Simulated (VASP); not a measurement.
# Nb3Cl8: structure and properties in VASP, part 6 of 7

Aim: relax Nb3Cl8, then compute properties on the relaxed cell. The start is a computed cell from the Materials Project.

VASP 6.6.1, plane waves and PAW; the level of theory is named at each step.

So far. Step 4 (Single point with fields (PBEsol)): In this run the pressure is -0.02 GPa, small enough to go on. Step 5 (Bands along the symmetry lines (PBEsol)): There is no gap at this level. The relaxed cell has a = 6.686, c = 12.642 Å (conventional setting).

## Step 6: Total and projected DOS (PBEsol)

Level of this step: PBEsol; plane waves and PAW (Nb_sv, Cl) (VASP).

A density of states needs more k-points than a total energy; ISMEAR = -5 takes tetrahedra, and LORBIT projects the states on the PAW spheres. The mesh is finer than in the run before.

INCAR reads:

```
SYSTEM = Nb3Cl8
PREC = Accurate
ENCUT = 400
EDIFF = 1E-06
NELM = 100
ISMEAR = -5
SIGMA = 0.05
LREAL = Auto
ALGO = Fast
GGA = PS
NBANDS = 143
LASPH = .TRUE.
LORBIT = 11
LWAVE = .FALSE.
LCHARG = .FALSE.
KPAR = 8
NEDOS = 2001
```

POSCAR reads:

```
Nb3Cl8
1.0
    6.6855650458      0.0000000000      0.0000000000
   -3.3427825229      5.7898691683      0.0000000000
    0.0000000000      0.0000000000     12.6420887623
Nb Cl
6 16
Direct
    0.5273686815      0.0547373630      0.2454809153
    0.9452626370      0.4726313185      0.2454809153
    0.5273686815      0.4726313185      0.2454809153
    0.4726313185      0.9452626370      0.7545190847
    0.4726313185      0.5273686815      0.7545190847
    0.0547373630      0.5273686815      0.7545190847
    0.6666666700      0.3333333300      0.1029398267
    0.3333333300      0.6666666700      0.8970601733
    0.3333333300      0.6666666700      0.3508361438
    0.6666666700      0.3333333300      0.6491638562
    0.6707891619      0.8353945860      0.1399348958
    0.1646054140      0.8353945860      0.1399348958
    0.1646054140      0.3292108381      0.1399348958
    0.8353945860      0.1646054140      0.8600651042
    0.3292108381      0.1646054140      0.8600651042
    0.8353945860      0.6707891619      0.8600651042
    0.3381653616      0.1690826808      0.3747884694
    0.8309173192      0.1690826808      0.3747884694
    0.8309173192      0.6618346384      0.3747884694
    0.1690826808      0.8309173192      0.6252115306
    0.6618346384      0.8309173192      0.6252115306
    0.1690826808      0.3381653616      0.6252115306
```

KPOINTS reads:

```
Automatic mesh
0
Gamma
7 7 3
0 0 0
```

Potentials, in the order of the species: Nb_sv and Cl (PBE family, release 64).

Command:

```bash
mpirun -np 8 vasp_std
```

The program printed:

```text
[banner, memory and clock lines left out]
running    8 mpi-ranks, on    1 nodes
 distrk:  each k-point on    1 cores,    8 groups
 distr:  one band on    1 cores,    1 groups

 POSCAR found type information on POSCAR NbCl
 POSCAR found :  2 types and      22 ions
|                                                                             |
|           W    W    AA    RRRRR   N    N  II  N    N   GGGG   !!!           |
|           W    W   A  A   R    R  NN   N  II  NN   N  G    G  !!!           |
|           W    W  A    A  R    R  N N  N  II  N N  N  G       !!!           |
|           W WW W  AAAAAA  RRRRR   N  N N  II  N  N N  G  GGG   !            |
|           WW  WW  A    A  R   R   N   NN  II  N   NN  G    G                |
|           W    W  A    A  R    R  N    N  II  N    N   GGGG   !!!           |
|                                                                             |
|     For optimal performance we recommend to set                             |
|       NCORE = 2 up to number-of-cores-per-socket                            |
|     NCORE specifies how many cores store one orbital (NPAR=cpu/NCORE).      |
|     This setting can greatly improve the performance of VASP for DFT.       |
|     The default, NCORE=1 might be grossly inefficient on modern             |
|     multi-core architectures or massively parallel machines. Do your        |
|     Unfortunately you need to use the default for GW and RPA                |
|     calculations (for HF NCORE is supported but not extensively tested      |
|     yet).                                                                   |
|                                                                             |

 [... a notice as in an earlier step ...]

 LDA part: xc-table for (Slater+PW92), standard interpolation
 POSCAR, INCAR and KPOINTS ok, starting setup
 FFT: planning ... GRIDC
 FFT: planning ... GRID_SOFT
 FFT: planning ... GRID
 WAVECAR not read
 entering main loop
       N       E                     dE             d eps       ncg     rms          rms(c)
DAV:   1     0.158704840600E+04    0.15870E+04   -0.81703E+04  6080   0.102E+03
DAV:   2     0.265686834768E+02   -0.15605E+04   -0.14844E+04  7632   0.353E+02
DAV:   3    -0.120733527442E+03   -0.14730E+03   -0.14463E+03  7728   0.967E+01
DAV:   4    -0.132456680450E+03   -0.11723E+02   -0.11646E+02 10000   0.291E+01
DAV:   5    -0.132961943202E+03   -0.50526E+00   -0.50473E+00  8816   0.422E+00    0.253E+01
RMM:   6    -0.127525369160E+03    0.54366E+01   -0.10493E+01  7883   0.755E+00    0.130E+01
RMM:   7    -0.127186318573E+03    0.33905E+00   -0.49687E+00  8564   0.416E+00    0.502E+00
RMM:   8    -0.127234617040E+03   -0.48298E-01   -0.82851E-01 10371   0.214E+00    0.115E+00
RMM:   9    -0.127226403985E+03    0.82131E-02   -0.12229E-01 10299   0.847E-01    0.585E-01
RMM:  10    -0.127230534429E+03   -0.41304E-02   -0.47735E-02 10817   0.512E-01    0.292E-01
RMM:  11    -0.127232036832E+03   -0.15024E-02   -0.17700E-02 10998   0.309E-01    0.170E-01
RMM:  12    -0.127232762843E+03   -0.72601E-03   -0.76897E-03 10635   0.211E-01    0.470E-02
RMM:  13    -0.127233195864E+03   -0.43302E-03   -0.39687E-03 10944   0.138E-01    0.607E-02
RMM:  14    -0.127233439798E+03   -0.24393E-03   -0.19748E-03 11210   0.954E-02    0.251E-02
WARNING in EDDRMM: call to ZHEGV failed, returncode =   6  3     86
RMM:  15    -0.127233585715E+03   -0.14592E-03   -0.10904E-03 11162   0.662E-02    0.216E-02
WARNING in EDDRMM: call to ZHEGV failed, returncode =   6  3     99
RMM:  16    -0.127233668494E+03   -0.82779E-04   -0.61001E-04 11071   0.463E-02    0.184E-02
WARNING in EDDRMM: call to ZHEGV failed, returncode =   6  3     91
RMM:  17    -0.127233716865E+03   -0.48371E-04   -0.34422E-04 10850   0.336E-02    0.167E-02
WARNING in EDDRMM: call to ZHEGV failed, returncode =   6  3     83
RMM:  18    -0.127233744759E+03   -0.27895E-04   -0.20609E-04 10122   0.247E-02    0.294E-02
RMM:  19    -0.127233764211E+03   -0.19452E-04   -0.12505E-04 10916   0.194E-02    0.150E-02
WARNING in EDDRMM: call to ZHEGV failed, returncode =   6  3     96
 num prob WARNING in EDDRMM: call to ZHEGV failed, returncode =   6  3     81
RMM:  20    -0.127233775485E+03   -0.11274E-04   -0.75001E-05  8586   0.137E-02    0.148E-02
WARNING in EDDRMM: call to ZHEGV failed, returncode =   8  4    119
RMM:  21    -0.127233782365E+03   -0.68794E-05   -0.47709E-05  8217   0.106E-02    0.158E-02
RMM:  22    -0.127233786653E+03   -0.42883E-05   -0.28900E-05  6951   0.824E-03    0.161E-02
WARNING in EDDRMM: call to ZHEGV failed, returncode =   6  3    116
WARNING in EDDRMM: call to ZHEGV failed, returncode =   6  3    122
RMM:  23    -0.127233790159E+03   -0.35062E-05   -0.19370E-05  6404   0.729E-03    0.114E-02
RMM:  24    -0.127233792414E+03   -0.22546E-05   -0.12320E-05  5878   0.613E-03    0.706E-03
RMM:  25    -0.127233794231E+03   -0.18172E-05   -0.78299E-06  5451   0.541E-03    0.290E-03
WARNING in EDDRMM: call to ZHEGV failed, returncode =   6  3    115
RMM:  26    -0.127233795110E+03   -0.87886E-06   -0.49047E-06  5141   0.432E-03
   1 F= -.12723380E+03 E0= -.12723380E+03  d E =0.000000E+00
|                                                                             |
|           W    W    AA    RRRRR   N    N  II  N    N   GGGG   !!!           |
|           W    W   A  A   R    R  NN   N  II  NN   N  G    G  !!!           |
|           W    W  A    A  R    R  N N  N  II  N N  N  G       !!!           |
|           W WW W  AAAAAA  RRRRR   N  N N  II  N  N N  G  GGG   !            |
|           WW  WW  A    A  R   R   N   NN  II  N   NN  G    G                |
|           W    W  A    A  R    R  N    N  II  N    N   GGGG   !!!           |
|                                                                             |
|     Tetrahedron method does not include variations of the Fermi             |
|     occupations, so forces and stress will be inaccurate. We suggest        |
|     using a different smearing scheme ISMEAR = 1 or 2 for metals in         |
|     relaxations.                                                            |
|                                                                             |
```

The job ended after 14 min (8 MPI ranks of Intel Xeon Platinum 8488C (Sapphire Rapids), shared host; peak memory 6.6 GiB).

OUTCAR, selected parts (step 6):

```text
   k-points           NKPTS =     20   k-points in BZ     NKDIM =     20   number of bands    NBANDS=    143

   NELECT =     190.0000    total number of electrons

 E-fermi :   5.3426

 k-point     1 :       0.0000    0.0000    0.0000
  band No.  band energies     occupation
    ...
     90       3.5855      2.00000
     91       4.0642      2.00000
     92       4.0642      2.00000
     93       4.1476      2.00000
     94       4.1476      2.00000
     95       5.4000      0.00000
     96       5.6226      0.00000
     97       6.2495      0.00000
     98       6.2495      0.00000
     99       6.2570      0.00000
    ...

  Total       -0.0403768     -0.0403768     -0.0430051      0.0000000     -0.0000000      0.0000000
  in kB       -0.1321957     -0.1321957     -0.1408009      0.0000000     -0.0000000      0.0000000
  external PRESSURE =      -0.1350641 kB  Pullay stress =       0.0000000 kB

 POSITION                                       TOTAL-FORCE (eV/Angst)
 -----------------------------------------------------------------------------------
      3.34278      0.31692      3.10339         0.000000     -0.003249     -0.004777
      4.73971      2.73647      3.10339         0.002814      0.001625     -0.004777
      1.94585      2.73647      3.10339        -0.002814      0.001625     -0.004777
      0.00000      5.47295      9.53870        -0.000000      0.003249      0.004777
      1.39693      3.05340      9.53870         0.002814     -0.001625      0.004777
     -1.39693      3.05340      9.53870        -0.002814     -0.001625      0.004777
      3.34278      1.92996      1.30137         0.000000     -0.000000     -0.001317
     -0.00000      3.85991     11.34071         0.000000     -0.000000      0.001317
     -0.00000      3.85991      4.43530         0.000000     -0.000000      0.001599
      3.34278      1.92996      8.20679         0.000000     -0.000000     -0.001599
      1.69206      4.83683      1.76907         0.001000      0.000577      0.003518
     -1.69206      4.83683      1.76907        -0.001000      0.000577      0.003518
     -0.00000      1.90609      1.76907         0.000000     -0.001154      0.003518
      5.03484      0.95304     10.87302         0.001000     -0.000577     -0.003518
      1.65072      0.95304     10.87302        -0.001000     -0.000577     -0.003518
      3.34278      3.88378     10.87302         0.000000      0.001154     -0.003518
      1.69562      0.97897      4.73811        -0.000631     -0.000365      0.000883
      4.98995      0.97897      4.73811         0.000631     -0.000365      0.000883
      3.34278      3.83194      4.73811         0.000000      0.000729      0.000883
     -1.64716      4.81090      7.90398        -0.000631      0.000365     -0.000883
      1.64716      4.81090      7.90398         0.000631      0.000365     -0.000883
      0.00000      1.95793      7.90398        -0.000000     -0.000729     -0.000883
 -----------------------------------------------------------------------------------
    total drift:                                0.000000      0.000000      0.000000

  FREE ENERGIE OF THE ION-ELECTRON SYSTEM (eV)
  ---------------------------------------------------
  free  energy   TOTEN  =      -127.2337951098 eV

  energy  without entropy=     -127.2337951098  energy(sigma->0) =     -127.23379511

[... 6 parts as in an earlier step ...]

[... 10 further parts left out ...]
```

The DOS at the Fermi level is high for the number of transition-metal atoms. It is one value on this mesh and may be a narrow spike; if it stands, a magnetic instability is possible, which a run without spin can't show. With tetrahedra the forces and stress of a metal are not exact derivatives of the energy.

Numbers from this step:

```
irreducible k-points   : 20
free energy (TOTEN)    : -127.2338 eV
Fermi energy           : 5.343 eV
pressure               : -0.01351 GPa
DOS at the Fermi level : 28.24 states/eV/cell
```

The density of states has structure finer than the step of the table below, so its rows give means over 0.5 eV, whole bins alone (the curve runs from -12.0 to 1.55 eV). Peaks (eV: height): total -5.22: 42.6, -4.15: 41.5, -1.23: 55.4, 0.91: 45.1; Cl p -5.64: 21.6, -5.22: 23.3, -4.15: 26.5, -3.51: 24.1; Nb d -1.94: 20.0, -1.23: 34.9, -1.08: 19.6, 0.91: 31.3; Nb p -6.29: 0.459, -5.64: 0.558, -4.86: 0.459, -4.15: 0.527; Cl s -7.00: 0.275, -6.36: 0.259, -5.64: 0.548, -4.08: 0.144.

States under -12.0 eV and over 1.6 eV are left out. Table of density of states by energy, zero at the Fermi level; means over each step; values in states/eV/cell:

| energy (eV) | total | Cl p | Nb d | Nb p | Cl s | Nb s |
| --- | --- | --- | --- | --- | --- | --- |
| -8.0 | 0 | 0 | 0 | 0 | 0 | 0 |
| -7.5 | 1.42 | 0.663 | 0.0895 | 0.00200 | 0.00527 | 0.0620 |
| -7.0 | 19.1 | 9.09 | 1.97 | 0.0815 | 0.156 | 0.500 |
| -6.5 | 20.0 | 9.82 | 1.54 | 0.218 | 0.158 | 0.391 |
| -6.0 | 25.1 | 12.8 | 1.91 | 0.293 | 0.317 | 0.299 |
| -5.5 | 24.0 | 12.9 | 2.18 | 0.304 | 0.255 | 0.177 |
| -5.0 | 28.6 | 16.1 | 2.66 | 0.331 | 0.0953 | 0.0522 |
| -4.5 | 23.6 | 14.4 | 0.944 | 0.334 | 0.103 | 0.0316 |
| -4.0 | 23.0 | 14.8 | 0.662 | 0.239 | 0.0782 | 0.0169 |
| -3.5 | 18.3 | 12.2 | 0.554 | 0.0575 | 0.0316 | 0.00777 |
| -3.0 | 8.96 | 6.23 | 0.146 | 0.00967 | 0.0101 | 0.00400 |
| -2.5 | 0 | 0 | 0 | 0 | 0 | 0 |
| -2.0 | 7.82 | 0.877 | 4.42 | 0.121 | 0.0123 | 0.0486 |
| -1.5 | 2.90 | 0.220 | 1.79 | 0.0180 | 0.00187 | 0.0110 |
| -1.0 | 13.3 | 1.14 | 8.22 | 0.0905 | 0.0104 | 0.0349 |
| -0.5 | 0 | 0 | 0 | 0 | 0 | 0 |
| 0.0 | 7.89 | 1.15 | 4.46 | 0.0102 | 0.0128 | 0.0158 |
| 0.5 | 0.103 | 0.0151 | 0.0600 | 1.3e-4 | 1.4e-4 | 5.9e-5 |
| 1.0 | 15.9 | 1.46 | 10.7 | 0.00493 | 0.0197 | 0.00630 |

The finer mesh and the other smearing move the Fermi level by -0.00 eV from the 5×5×2 run, a small shift, which tests the Fermi level alone. Of the states within 0.3 eV of the Fermi level, the largest shares in the PAW spheres are Nb d 57 % and Cl p 15 %. The rest lies in smaller channels or between the spheres.

(Part 6 of 7 ends here.)

[Lines on the potential files, build, host, timing and source positions are cut from VASP's logs without a mark.]

[Logs are printed without paths, hosts, clocks, repeated set-up lines and the standing remarks that a program may print on its own settings, such as how far it seeks lower states.]

[Hosts, paths, dates, database ids (printed as entryN), source tags and the programs' standing remarks are cut or masked in the printed files.]

[A measured line is paired with the nearest computed mode of its activity, which favours agreement.]

[In band tables of VASP the shares of atoms and orbitals are scaled to a sum of 1 inside the atoms' spheres.]
